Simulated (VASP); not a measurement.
SrMg2: band structure with PBE

The system is SrMg2.

```
Sr Mg
1.0
     3.71634    0.00000    0.00000
    -1.85817    3.21844    0.00000
     0.00000    0.00000   16.86461
Sr Mg
2 4
Direct
  0.66667 0.33333 0.75000
  0.33333 0.66667 0.25000
  0.33333 0.66667 0.57364
  0.33333 0.66667 0.92636
  0.66667 0.33333 0.07364
  0.66667 0.33333 0.42636
```

The cell comes from a database or a generator and needn't be the stable form of this composition.

| Item | Value |
| --- | --- |
| Program | VASP 6.6.1 |
| Task | band structure |
| Functional | PBE |
| Potentials or basis | VASP PAW PBE potentials, release 64 (Sr_sv, Mg) |
| Cutoff | 500 eV |
| k mesh | 8 × 8 × 2 |
| Occupations | fermi-dirac, width 0.05 eV |
| Spin | no spin polarisation |
| Further INCAR settings | ALGO = Normal; EDIFF = 1e-06; NBANDS = 23 |

* Band gap along the path: none (metal or under the smearing width)

Levels at the corners of the path, in eV from the Fermi level:
| point | band 11 | band 12 | band 13 | band 14 | band 15 | band 16 | band 17 | band 18 |
| --- | --- | --- | --- | --- | --- | --- | --- | --- |
| Γ | -4.15 | -2.95 | -2.69 | -0.84 | -0.22 | 0.95 | 2.98 | 2.98 |
| M | -1.74 | -1.60 | -1.03 | -0.59 | -0.39 | -0.21 | 0.02 | 0.71 |
| M | -1.74 | -1.60 | -1.03 | -0.59 | -0.39 | -0.21 | 0.02 | 0.71 |
| K | -0.83 | -0.83 | -0.46 | -0.36 | 0.18 | 0.18 | 0.47 | 0.49 |
| K | -0.83 | -0.83 | -0.46 | -0.36 | 0.18 | 0.18 | 0.47 | 0.49 |
| Γ | -4.15 | -2.95 | -2.69 | -0.84 | -0.22 | 0.95 | 2.98 | 2.98 |
| Γ | -4.15 | -2.95 | -2.69 | -0.84 | -0.22 | 0.95 | 2.98 | 2.98 |
| A | -3.72 | -3.72 | -1.73 | -1.73 | 0.52 | 0.52 | 2.98 | 2.98 |
| A | -3.72 | -3.72 | -1.73 | -1.73 | 0.52 | 0.52 | 2.98 | 2.98 |
| L | -1.62 | -1.62 | -0.91 | -0.91 | -0.24 | -0.24 | 0.40 | 0.40 |
| L | -1.62 | -1.62 | -0.91 | -0.91 | -0.24 | -0.24 | 0.40 | 0.40 |
| H | -0.78 | -0.78 | -0.41 | -0.41 | 0.24 | 0.24 | 0.37 | 0.37 |
| H | -0.78 | -0.78 | -0.41 | -0.41 | 0.24 | 0.24 | 0.37 | 0.37 |
| A | -3.72 | -3.72 | -1.73 | -1.73 | 0.52 | 0.52 | 2.98 | 2.98 |
| L | -1.62 | -1.62 | -0.91 | -0.91 | -0.24 | -0.24 | 0.40 | 0.40 |
| M | -1.74 | -1.60 | -1.03 | -0.59 | -0.39 | -0.21 | 0.02 | 0.71 |
| K | -0.83 | -0.83 | -0.46 | -0.36 | 0.18 | 0.18 | 0.47 | 0.49 |
| H | -0.78 | -0.78 | -0.41 | -0.41 | 0.24 | 0.24 | 0.37 | 0.37 |

Wall time 7.1 min on 1 thread of Intel(R) Xeon(R) Platinum 8488C (Sapphire Rapids), on a shared host, peak memory 0.53 GiB.

Caveat: the log is that of the step along the path at fixed density, whose energy, stress, charges and moments have no meaning.
